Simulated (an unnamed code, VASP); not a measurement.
# Cross-check of HC28N3 between VASP and the unnamed code

One calculation is typed for both programs; each brings its own data sets. How far apart do they land? The cell is taken from a series of runs on this material, whose earlier steps may have relaxed, scaled, displaced or heated it; both programs get it as it stands.

Main program and level: unnamed code; plane waves, with VASP 6.6.1 beside it; HSE06.

## (1) The structure

The cell holds 32 atoms: 28 C, 3 N and 1 H. Cell: a = 6.186 Å, b = 6.186 Å, c = 6.186 Å, α = 109.5°, β = 109.5°, γ = 109.5°. It derives from C (C (Fd-3m)). Nearest the centre at fractional (0.464, 0.464, 0.464): H32 at 0.43 Å, N30 at 1.64 Å, N29 at 1.64 Å, N31 at 1.65 Å, C28 at 1.89 Å, C5 at 2.35 Å, C2 at 2.35 Å, C6 at 2.35 Å.

## (2) VASP: single point, HSE06

With cell and atoms fixed, the geometry can't cause a difference; cores, projectors, grids and the points listed under the comparison can.

Lines of VASP's logs that name or quote its potential files are left out.

The run reads the wave functions of an earlier VASP run, which isn't shown here.

INCAR

```
SYSTEM = HC28N3
PREC = Accurate
ENCUT = 520
EDIFF = 1E-06
NELM = 100
ISMEAR = -1
SIGMA = 0.01
LREAL = Auto
ALGO = Normal
LHFCALC = .TRUE.
AEXX = 0.25
GGA = PE
HFSCREEN = 0.208
LASPH = .TRUE.
NBANDS = 86
PRECFOCK = Fast
LORBIT = 11
LWAVE = .FALSE.
LCHARG = .FALSE.
ISIF = 2
```

POSCAR

```
HC28N3
1.0
   -3.5715817551      3.5715817551      3.5715817551
    3.5715817551     -3.5715817551      3.5715817551
    3.5715817551      3.5715817551     -3.5715817551
C N H
28 3 1
Direct
    0.9993439882      0.9997581018      0.4989304354
    0.0009125502      0.2580635962      0.2573686931
    0.9993440426      0.4996273404      0.9990631474
    0.0019582180      0.7550616766      0.7543655192
    0.2576497332      0.0013238102      0.2573683125
    0.2576493466      0.2580628073      0.0006297007
    0.2424843572      0.4987904184      0.7408798423
    0.2424840483      0.7415740915      0.4980953906
    0.4992128636      0.9997590182      0.9990634974
    0.4983758916      0.2428954486      0.7408774514
    0.4983765374      0.7415744838      0.2422015177
    0.7546495008      0.0023719460      0.7543677654
    0.7411608712      0.2428962992      0.4980943456
    0.7411599012      0.4987901490      0.2422008575
    0.7546467702      0.7550606932      0.0016735839
    0.0057408083      0.0061531202      0.2562866613
    0.0057425560      0.2569848220      0.0054603503
    0.9945797511      0.4993822594      0.7499631045
    0.9945790915      0.7506583135      0.4986859416
    0.2565692811      0.0061541950      0.0054601670
    0.2481425383      0.2485552886      0.7409718670
    0.2481438311      0.7416679535      0.2478615701
    0.4989691821      0.9949938156      0.7499634639
    0.4989686815      0.7506588203      0.9942972073
    0.7502448498      0.9949937030      0.4986878373
    0.7412550726      0.2485564439      0.2478608734
    0.7502433749      0.4993814659      0.9942970538
    0.7701016938      0.7705139683      0.7698177698
    0.2238485257      0.4996139521      0.4989195586
    0.4991989437      0.2242622313      0.4989167502
    0.4991984563      0.4996134359      0.2235655861
    0.5343563466      0.5347744449      0.5340671187
```

KPOINTS

```
Automatic mesh
0
Gamma
1 1 1
0 0 0
```

Potentials, in the order of the species: C, N and H (PBE family, release 64).

The run is started by

```bash
> export OMP_NUM_THREADS=4
> mpirun -np 1 vasp_gam
```

Numbers of over 12 decimals in the logs are rounded to 6 here.

The program printed:

```text
[banner, memory and clock lines left out]
running    1 mpi-ranks, on    1 nodes
[...]
Offloading initialized ...    1 GPUs detected
[...]
LDA part: xc-table for (Slater+PW92), standard interpolation
 found WAVECAR, reading the header
 POSCAR, INCAR and KPOINTS ok, starting setup
[...]
reading WAVECAR
 the WAVECAR file was read successfully
 initial charge from wavefunction
 entering main loop
       N       E                     dE             d eps       ncg     rms          rms(c)
DAV:   1    -0.322705250010E+03   -0.32271E+03   -0.41873E+00   184   0.812E+00    0.289E+00
DAV:   2    -0.322717800128E+03   -0.12550E-01   -0.95988E-02   200   0.119E+00    0.172E+00
DAV:   3    -0.322706912861E+03    0.10887E-01   -0.91632E-03   186   0.376E-01    0.936E-01
DAV:   4    -0.322704029407E+03    0.28835E-02   -0.39049E-03   194   0.228E-01    0.486E-01
[...]
DAV:   8    -0.322702970716E+03    0.16869E-04   -0.98232E-06   200   0.128E-02    0.413E-02
DAV:   9    -0.322702966040E+03    0.46762E-05   -0.26620E-06   138   0.720E-03    0.231E-02
DAV:  10    -0.322702965086E+03    0.95340E-06   -0.12937E-06   120   0.497E-03
   1 F= -.32270297E+03 E0= -.32270297E+03  d E =-.127790E-10
```

Hardware: 1 × NVIDIA H100 80GB HBM3 (shared with other runs) with 1 MPI rank × 4 threads of AMD EPYC 7R13 (Zen 3), shared host.

Parts of OUTCAR (step 2):

```text
  Total       -8.5980915     -8.5980915     -8.6054089     -2.9586985     -2.9553113     -2.9553124
  in kB      -75.5911351    -75.5911351    -75.6554665    -26.0117470    -25.9819679    -25.9819772
  external PRESSURE =     -75.6125789 kB  Pullay stress =       0.0000000 kB

 POSITION                                       TOTAL-FORCE (eV/Angst)
 -----------------------------------------------------------------------------------
      1.78345      1.78049      5.35799         0.011266      0.011266      0.066264
      1.83765      0.00078      0.00574        -0.126593     -0.143471     -0.141237
      1.78346      5.35301      1.78546         0.009103      0.060748      0.015053
      5.38405      0.00451      0.00948         0.242745     -0.160413     -0.159991
      0.00372      1.83470      0.00573        -0.143471     -0.126593     -0.141237
      0.00373      0.00077      1.83966        -0.141414     -0.141414     -0.128617
      3.56153      1.73069      0.00141         0.032951      0.115877     -0.049672
      3.56153     -0.00355      1.73566         0.032651     -0.050452      0.113108
      5.35598      1.78050      1.78546         0.060748      0.009103      0.015053
      1.73364      3.55857      0.00141         0.115877      0.032951     -0.049672
      1.73364     -0.00356      3.56354         0.115263     -0.049820      0.031077
      0.00747      5.38111      0.00948        -0.160413      0.242745     -0.159991
     -0.00061      3.55858      1.73566        -0.050452      0.032651      0.113108
     -0.00060      1.73068      3.56354        -0.049820      0.115263      0.031077
[...]
-----------------------------------------------------------------------------------
    total drift:                               -0.026417     -0.027455     -0.015009

  FREE ENERGIE OF THE ION-ELECTRON SYSTEM (eV)
  ---------------------------------------------------
  free  energy   TOTEN  =      -322.7029650863 eV

  energy  without entropy=     -322.7029650863  energy(sigma->0) =     -322.70296509

[... 3 further parts left out ...]
[key lines of the parts left out:]
E-fermi :   9.6260
```

The run ends at a pressure of -7.56 GPa, with forces up to 5.0 eV/Å.

(Part 1 of 2 ends here.)

[Lines on the potential files, build, host, timing and source positions are cut from VASP's logs without a mark.]

[Logs are printed without paths, hosts, clocks, repeated set-up lines and the standing remarks that a program may print on its own settings, such as how far it seeks lower states.]

[Hosts, paths, dates, database ids (printed as entryN), source tags and the programs' standing remarks are cut or masked in the printed files.]

[VASP runs that did not converge can be left out without a line of their own.]
